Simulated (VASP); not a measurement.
# SbAs in VASP: notebook, part 2 of 2

VASP 6.6.1.

## (4) Electric field gradients, PBEsol (equal xy, yz and zx shear strains of -1 %)

Input file INCAR:

```
SYSTEM = SbAs
PREC = Accurate
ENCUT = 520
EDIFF = 1E-8
ISMEAR = -1
SIGMA = 0.05
LREAL = .FALSE.
LASPH = .TRUE.
NELM = 60
ALGO = Normal
ISIF = 2
LWAVE = .FALSE.
LCHARG = .FALSE.
GGA = PS
LEFG = .TRUE.
NBANDS = 12
```

Input file KPOINTS:

```
Automatic mesh
0
G
  11 11 11
  0 0 0
```

Input file POSCAR:

```
SbAs
1.0
    1.9888769050      1.1339357021      3.5964559502
   -2.0366208160      1.1540631907      3.6165834388
   -0.0064410390     -2.3421838429      3.6239506110
Sb As
1 1
Direct
    0.5000000000      0.5000000000      0.5000000000
    0.0000000000      0.0000000000      0.0000000000
```

Potentials or basis: VASP PAW PBE potentials, release 64 (Sb, As).

Launch:

```bash
$ cat potpaw_PBE.64/Sb/POTCAR potpaw_PBE.64/As/POTCAR > POTCAR
$ mpirun -np 1 vasp_std > vasp.out
```

OUTCAR:

```text
SYSTEM = SbAs
   PREC = Accurate
   ENCUT = 520
   EDIFF = 1E-8
   ISMEAR = -1
   LREAL = .FALSE.
   LASPH = .TRUE.
   NELM = 60
   ISIF = 2
   GGA = PS

 ion  position               nearest neighbor table
   1  0.500  0.500  0.500-   2 2.93   2 2.93   2 2.95   2 2.95   2 2.95   2 2.95
   2  0.000  0.000  0.000-   1 2.93   1 2.93   1 2.95   1 2.95   1 2.95   1 2.95

  LATTYP: Found a triclinic cell.
 ALAT       =     4.0255983572
 B/A-ratio  =     1.0043097986
 C/A-ratio  =     1.0590536497
 COS(alpha) =     0.0057874064
 COS(beta)  =     0.4609491389
 COS(gamma) =     0.5064554505

  Lattice vectors:

 A1 = (  -4.0254977210,   0.0201274886,   0.0201274886)
 A2 = (  -2.0301797770,   3.4962470336,  -0.0073671722)
 A3 = (  -1.9888769050,  -1.1339357021,  -3.5964559502)

Analysis of symmetry for initial positions (statically):
=====================================================================
 Subroutine PRICEL returns:
 Original cell was already a primitive cell.

 Routine SETGRP: Setting up the symmetry group for a
 triclinic supercell.

 Subroutine GETGRP returns: Found  2 space group operations
 (whereof  2 operations were pure point group operations)
 out of a pool of  2 trial point group operations.

The static configuration has the point symmetry S_2 .

Analysis of symmetry for dynamics (positions and initial velocities):
=====================================================================
 Subroutine PRICEL returns:
 Original cell was already a primitive cell.

 Routine SETGRP: Setting up the symmetry group for a
 triclinic supercell.

 Subroutine GETGRP returns: Found  2 space group operations
 (whereof  2 operations were pure point group operations)
 out of a pool of  2 trial point group operations.

The dynamic configuration has the point symmetry S_2 .

 Subroutine INISYM returns: Found  2 space group operations
 (whereof  2 operations are pure point group operations),
 and found     1 'primitive' translations

----------------------------------------------------------------------------------------

                                     Primitive cell

  volume of cell :      50.6903

  direct lattice vectors                    reciprocal lattice vectors
     1.988876905  1.133935702  3.596455950     0.249613451  0.145142644  0.094250326
    -2.036620816  1.154063191  3.616583439    -0.247244489  0.142645871  0.091753552
    -0.006441039 -2.342183843  3.623950611    -0.000977788 -0.286397341  0.090839670

  length of vectors
     4.263324632  4.308057795  4.314960564     0.303737364  0.299827277  0.300460045

  position of ions in fractional coordinates (direct lattice)
     0.500000000  0.500000000  0.500000000
     0.000000000  0.000000000  0.000000000

  ion indices of the primitive-cell ions
   primitive index   ion index
                 1           1
                 2           2

----------------------------------------------------------------------------------------

 KPOINTS: Automatic mesh

[... 78 lines left out ...]
   NELECT =      10.0000    total number of electrons
   NUPDOWN=      -1.0000    fix difference up-down
   EMIN   =  10.00;   EMAX   =-10.00  energy-range for DOS
   EFERMI =   0.00;   METHOD = LEGACY
   ISMEAR =    -1;   SIGMA  =   0.05  broadening in eV -4-tet -1-fermi 0-gaus
   EFERMI_NEDOS =   21; number of points for ismear=-14 and -15
   IALGO  =     38    algorithm
   IMIX   =      4    mixing-type and parameters
     AMIX     =   0.40;   BMIX     =  1.00
     AMIX_MAG =   1.60;   BMIX_MAG =  1.00
  volume/ion in A,a.u.               =      25.35       171.04
  Fermi-wavevector in a.u.,A,eV,Ry     =   0.953016  1.800938 12.357337  0.908239
  Thomas-Fermi vector in A             =   2.081632
   LORBIT       =      0    0 simple, 1 ext, 2 COOP (PROOUT), +10 PAW based schemes
   GGA     = PS    functional components
   LHFCALC =     F    Hartree Fock is set to
   AEXX    =    0.0000 exact exchange contribution
   IVDW    =     0    specifies the selected vdW correction
   LEPSILON=     F    determine dielectric tensor
   LRPA    =     F    only Hartree local field effects (RPA)
 non-spin polarized calculation
  energy-cutoff  :      520.00
  volume of cell :       50.69
 maximum number of plane-waves:      1392
   NGX = 15   NGY = 15   NGZ = 15

 number of electron      10.0000000 magnetization

 Free energy of the ion-electron system (eV)
  ---------------------------------------------------
  ext. energy  EPLUGINS =         0.00000000
  ---------------------------------------------------
  free energy    TOTEN  =        -9.55000200 eV

  energy without entropy =       -9.54222779  energy(sigma->0) =       -9.54611489

 E-fermi :   6.2223     XC(G=0): -10.0054

 val. band max:        6.2194935065   @ k =  -0.0909   0.4545   0.0000
 cond. band min:       6.2227807938   @ k =   0.3636  -0.4545   0.4545
 fundamental gap:      0.0032872873
 Fermi energy:         6.2222558352

 k-point     1 :       0.0000    0.0000    0.0000
  band No.  band energies     occupation
      1      -7.1223      2.00000
      2       1.0738      2.00000
      3       3.7974      2.00000
      4       4.8827      2.00000
      5       5.0842      2.00000
      6       9.7048      0.00000
      7       9.8645      0.00000
      8      10.2485      0.00000
      9      10.9393      0.00000
     10      12.0021      0.00000
     11      12.1731      0.00000
     12      13.9358      0.00000
[... 331 lines left out ...]
 k-point    24 :      -0.4545    0.1818   -0.0000
  band No.  band energies     occupation
      1      -4.5214      2.00000
      2      -3.2275      2.00000
      3       2.6626      2.00000
      4       3.6346      2.00000
      5       4.2490      2.00000
      6       7.3161      0.00000
      7       8.1671      0.00000
      8       9.9215      0.00000
      9      13.4984      0.00000
     10      14.3464      0.00000
     11      16.2318      0.00000
     12      16.8716      0.00000

 [... further k-points ...]
[... 5 lines left out ...]
  --------------------------------------------------------------------------------------
  -------------------------------------------------------------------------------------
  Total       -0.8959425     -0.7885753     -2.0859084      0.0321551      0.1436455      0.0925004
  in kB      -28.3182346    -24.9246599    -65.9297283      1.0163320      4.5402307      2.9236792
  external PRESSURE =     -39.7242076 kB  Pullay stress =       0.0000000 kB

 VOLUME and BASIS-vectors are now :
 -----------------------------------------------------------------------------
  energy-cutoff  :      520.00
  volume of cell :       50.69
      direct lattice vectors                 reciprocal lattice vectors
     1.988876905  1.133935702  3.596455950     0.249613451  0.145142644  0.094250326
    -2.036620816  1.154063191  3.616583439    -0.247244489  0.142645871  0.091753552
    -0.006441039 -2.342183843  3.623950611    -0.000977788 -0.286397341  0.090839670

 POSITION                                       TOTAL-FORCE (eV/Angst)
 -----------------------------------------------------------------------------------
     -0.02709     -0.02709      5.41850        -0.000000      0.000000      0.000000
      0.00000      0.00000      0.00000         0.000000     -0.000000     -0.000000
 -----------------------------------------------------------------------------------
    total drift:                               -0.000000     -0.000000     -0.000000

  FREE ENERGIE OF THE ION-ELECTRON SYSTEM (eV)
  ---------------------------------------------------
  free  energy   TOTEN  =        -9.5500019972 eV

  energy  without entropy=       -9.5422277865  energy(sigma->0) =       -9.54611489

 Electric field gradients (V/A^2)
---------------------------------------------------------------------
 ion       V_xx      V_yy      V_zz      V_xy      V_xz      V_yz
---------------------------------------------------------------------
   1     -12.341   -13.042    25.383    -2.309    -0.605    -1.656
   2     -21.122   -17.916    39.037    -3.275    -3.170    -0.650
---------------------------------------------------------------------

 Electric field gradients after diagonalization (V/A^2)
 (convention: |V_zz| > |V_xx| > |V_yy|)
----------------------------------------------------------------------
 ion       V_xx      V_yy      V_zz     asymmetry (V_yy - V_xx)/ V_zz
----------------------------------------------------------------------
   1     -15.094   -10.367    25.461       0.186
   2     -23.313   -15.895    39.208       0.189
----------------------------------------------------------------------

           NMR quadrupolar parameters

 Cq : quadrupolar parameter    Cq=e*Q*V_zz/h
 eta: asymmetry parameters     (V_yy - V_xx)/ V_zz
 Q  : nuclear electric quadrupole moment in mb (millibarn)
----------------------------------------------------------------------
 ion       Cq(MHz)       eta       Q (mb)
----------------------------------------------------------------------
   1       0.062       0.186       1.000
   2       0.095       0.189       1.000
----------------------------------------------------------------------
```

Run time: 5.5 min. Hardware: 1 thread of Oxide Virtual Turin-like, shared host; peak memory 0.52 GiB.

What came out:

* Free energy: -9.5500 eV
* Pressure: -4.0 GPa
* Band gap on the k mesh: zero (band 5 reaches 6.79 eV, above the bottom of band 6 at 5.76 eV)

Levels at points of the mesh, in eV from the Fermi level:
| k point | band 3 | band 4 | band 5 | band 6 | band 7 | band 8 |
| --- | --- | --- | --- | --- | --- | --- |
| (0.00, 0.00, 0.00) | -2.42 | -1.34 | -1.14 | 3.48 | 3.64 | 4.03 |

Electric field gradients, principal values (V/Å²):
```tsv
atom	least	middle	greatest (by size)
1 Sb	-10.367	-15.094	25.461
2 As	-15.895	-23.313	39.208
```

Caveat: the cell differs from its parent crystal (equal xy, yz and zx shear strains of -1 %); without QUAD_EFG the Cq values of the log hold for a quadrupole moment of 1 mb, not for the nuclei; the PAW data sets were made with another functional, which shifts forces and pressure a little; spin-orbit coupling is left out, which moves the levels of the heavy elements.

## (5) Electric field gradients, PBEsol (equal xy, yz and zx shear strains of +1 %)

Input file INCAR:

```
PREC = Accurate
ENCUT = 520
EDIFF = 1E-8
ISMEAR = -1
SIGMA = 0.05
LREAL = F
LASPH = T
NELM = 80
ALGO = Normal
ISIF = 2
LWAVE = F
LCHARG = F
GGA = PS
LEFG = T
NBANDS = 12
```

Input file KPOINTS:

```
regular mesh
0
Gamma
  11 11 11
```

Input file POSCAR:

```
SbAs
1.0
    2.0366208160      1.1901864907      3.6282040498
   -1.9888769050      1.1700590021      3.6080765612
    0.0064410390     -2.3060605429      3.6007093890
Sb As
1 1
Direct
    0.5000000000      0.5000000000      0.5000000000
    0.0000000000      0.0000000000      0.0000000000
```

Potentials or basis: VASP PAW PBE potentials, release 64 (Sb, As).

Launch:

```bash
$ cat potpaw_PBE.64/Sb/POTCAR potpaw_PBE.64/As/POTCAR > POTCAR
$ mpirun -np 1 vasp_std > vasp.out
```

OUTCAR:

```text
PREC = Accurate
   ENCUT = 520
   EDIFF = 1E-8
   ISMEAR = -1
   LREAL = F
   LASPH = T
   NELM = 80
   ISIF = 2
   GGA = PS

 ion  position               nearest neighbor table
   1  0.500  0.500  0.500-   2 2.93   2 2.93   2 2.94   2 2.94   2 2.96   2 2.96
   2  0.000  0.000  0.000-   1 2.93   1 2.93   1 2.94   1 2.94   1 2.96   1 2.96

  LATTYP: Found a triclinic cell.
 ALAT       =     4.0080862097
 B/A-ratio  =     1.0043692043
 C/A-ratio  =     1.0668109023
 COS(alpha) =     0.0030201948
 COS(beta)  =     0.4669413539
 COS(gamma) =     0.4934652004

  Lattice vectors:

 A1 = (   1.9953179440,  -3.4761195450,  -0.0073671722)
 A2 = (   4.0254977210,   0.0201274886,   0.0201274886)
 A3 = (   0.0064410390,  -2.3060605429,   3.6007093890)

Analysis of symmetry for initial positions (statically):
=====================================================================
 Subroutine PRICEL returns:
 Original cell was already a primitive cell.
[... 551 lines left out ...]
  volume of cell :       50.69
      direct lattice vectors                 reciprocal lattice vectors
     2.036620816  1.190186491  3.628204050     0.247256152  0.141735387  0.090331588
    -1.988876905  1.170059002  3.608076561    -0.249601541  0.144207315  0.092803517
     0.006441039 -2.306060543  3.600709389     0.000968059 -0.287320032  0.093708305

 POSITION                                       TOTAL-FORCE (eV/Angst)
 -----------------------------------------------------------------------------------
      0.02709      0.02709      5.41850        -0.000000     -0.000000     -0.000000
      0.00000      0.00000      0.00000         0.000000      0.000000      0.000000
 -----------------------------------------------------------------------------------
    total drift:                               -0.000000     -0.000000     -0.000000

  FREE ENERGIE OF THE ION-ELECTRON SYSTEM (eV)
  ---------------------------------------------------
  free  energy   TOTEN  =        -9.5500547574 eV

  energy  without entropy=       -9.5422793570  energy(sigma->0) =       -9.54616706

 Electric field gradients (V/A^2)
---------------------------------------------------------------------
 ion       V_xx      V_yy      V_zz      V_xy      V_xz      V_yz
---------------------------------------------------------------------
   1     -12.817   -12.496    25.312     2.131     0.303     1.252
   2     -17.907   -21.129    39.037     3.384     2.821     0.718
---------------------------------------------------------------------

 Electric field gradients after diagonalization (V/A^2)
 (convention: |V_zz| > |V_xx| > |V_yy|)
----------------------------------------------------------------------
 ion       V_xx      V_yy      V_zz     asymmetry (V_yy - V_xx)/ V_zz
----------------------------------------------------------------------
   1     -14.803   -10.554    25.357       0.168
   2     -23.279   -15.910    39.189       0.188
----------------------------------------------------------------------

           NMR quadrupolar parameters

 Cq : quadrupolar parameter    Cq=e*Q*V_zz/h
 eta: asymmetry parameters     (V_yy - V_xx)/ V_zz
 Q  : nuclear electric quadrupole moment in mb (millibarn)
----------------------------------------------------------------------
 ion       Cq(MHz)       eta       Q (mb)
----------------------------------------------------------------------
   1       0.061       0.168       1.000
   2       0.095       0.188       1.000
----------------------------------------------------------------------
```

Run time: 6.4 min. Hardware: 1 thread of Oxide Virtual Turin-like, shared host; peak memory 0.51 GiB.

Results:

```
Free energy            : -9.5501 eV
Pressure               : -4.0 GPa
Band gap on the k mesh : zero (band 5 reaches 6.81 eV, above the bottom of band 6 at 5.74 eV)
```

Levels at points of the mesh, in eV from the Fermi level:
```tsv
k point	band 2	band 3	band 4	band 5	band 6	band 7	band 8	band 9
(0.00, 0.00, 0.00)	-5.15	-2.42	-1.34	-1.14	3.47	3.66	4.02	4.72
```

Electric field gradients, principal values (V/Å²):
```
atom    least   middle  greatest (by size)
1 Sb  -10.554  -14.803              25.357
2 As  -15.910  -23.279              39.189
```

Caveat: the cell differs from its parent crystal (equal xy, yz and zx shear strains of +1 %); without QUAD_EFG the Cq values of the log hold for a quadrupole moment of 1 mb, not for the nuclei; the PAW data sets were made with another functional, which shifts forces and pressure a little; spin-orbit coupling is left out, which moves the levels of the heavy elements.

## (6) Overview

| cell | gap on the mesh (eV) | pressure (GPa) |
| --- | --- | --- |
| a = 4.295 Å, angles 55.9°, 2 atoms | none | -4.0 |
| a = 4.263, b = 4.308, c = 4.315 Å, angles 55.9, 55.7, 56.0°, 2 atoms | none | -4.0 |
| a = 4.328, b = 4.283, c = 4.276 Å, angles 55.8, 56.1, 55.7°, 2 atoms | none | -4.0 |

Alike in all rows: task electric field gradients; level PBEsol; potentials or basis VASP PAW PBE potentials, release 64 (Sb, As); no spin polarisation; k mesh 11 × 11 × 11; cutoff (eV) 520; smearing fermi-dirac 0.05 eV.

Caveats: the PAW data sets were made with another functional, which shifts forces and pressure a little; spin-orbit coupling is left out, which moves the levels of the heavy elements.

Absolute energies hang on the potentials; compare differences alone.
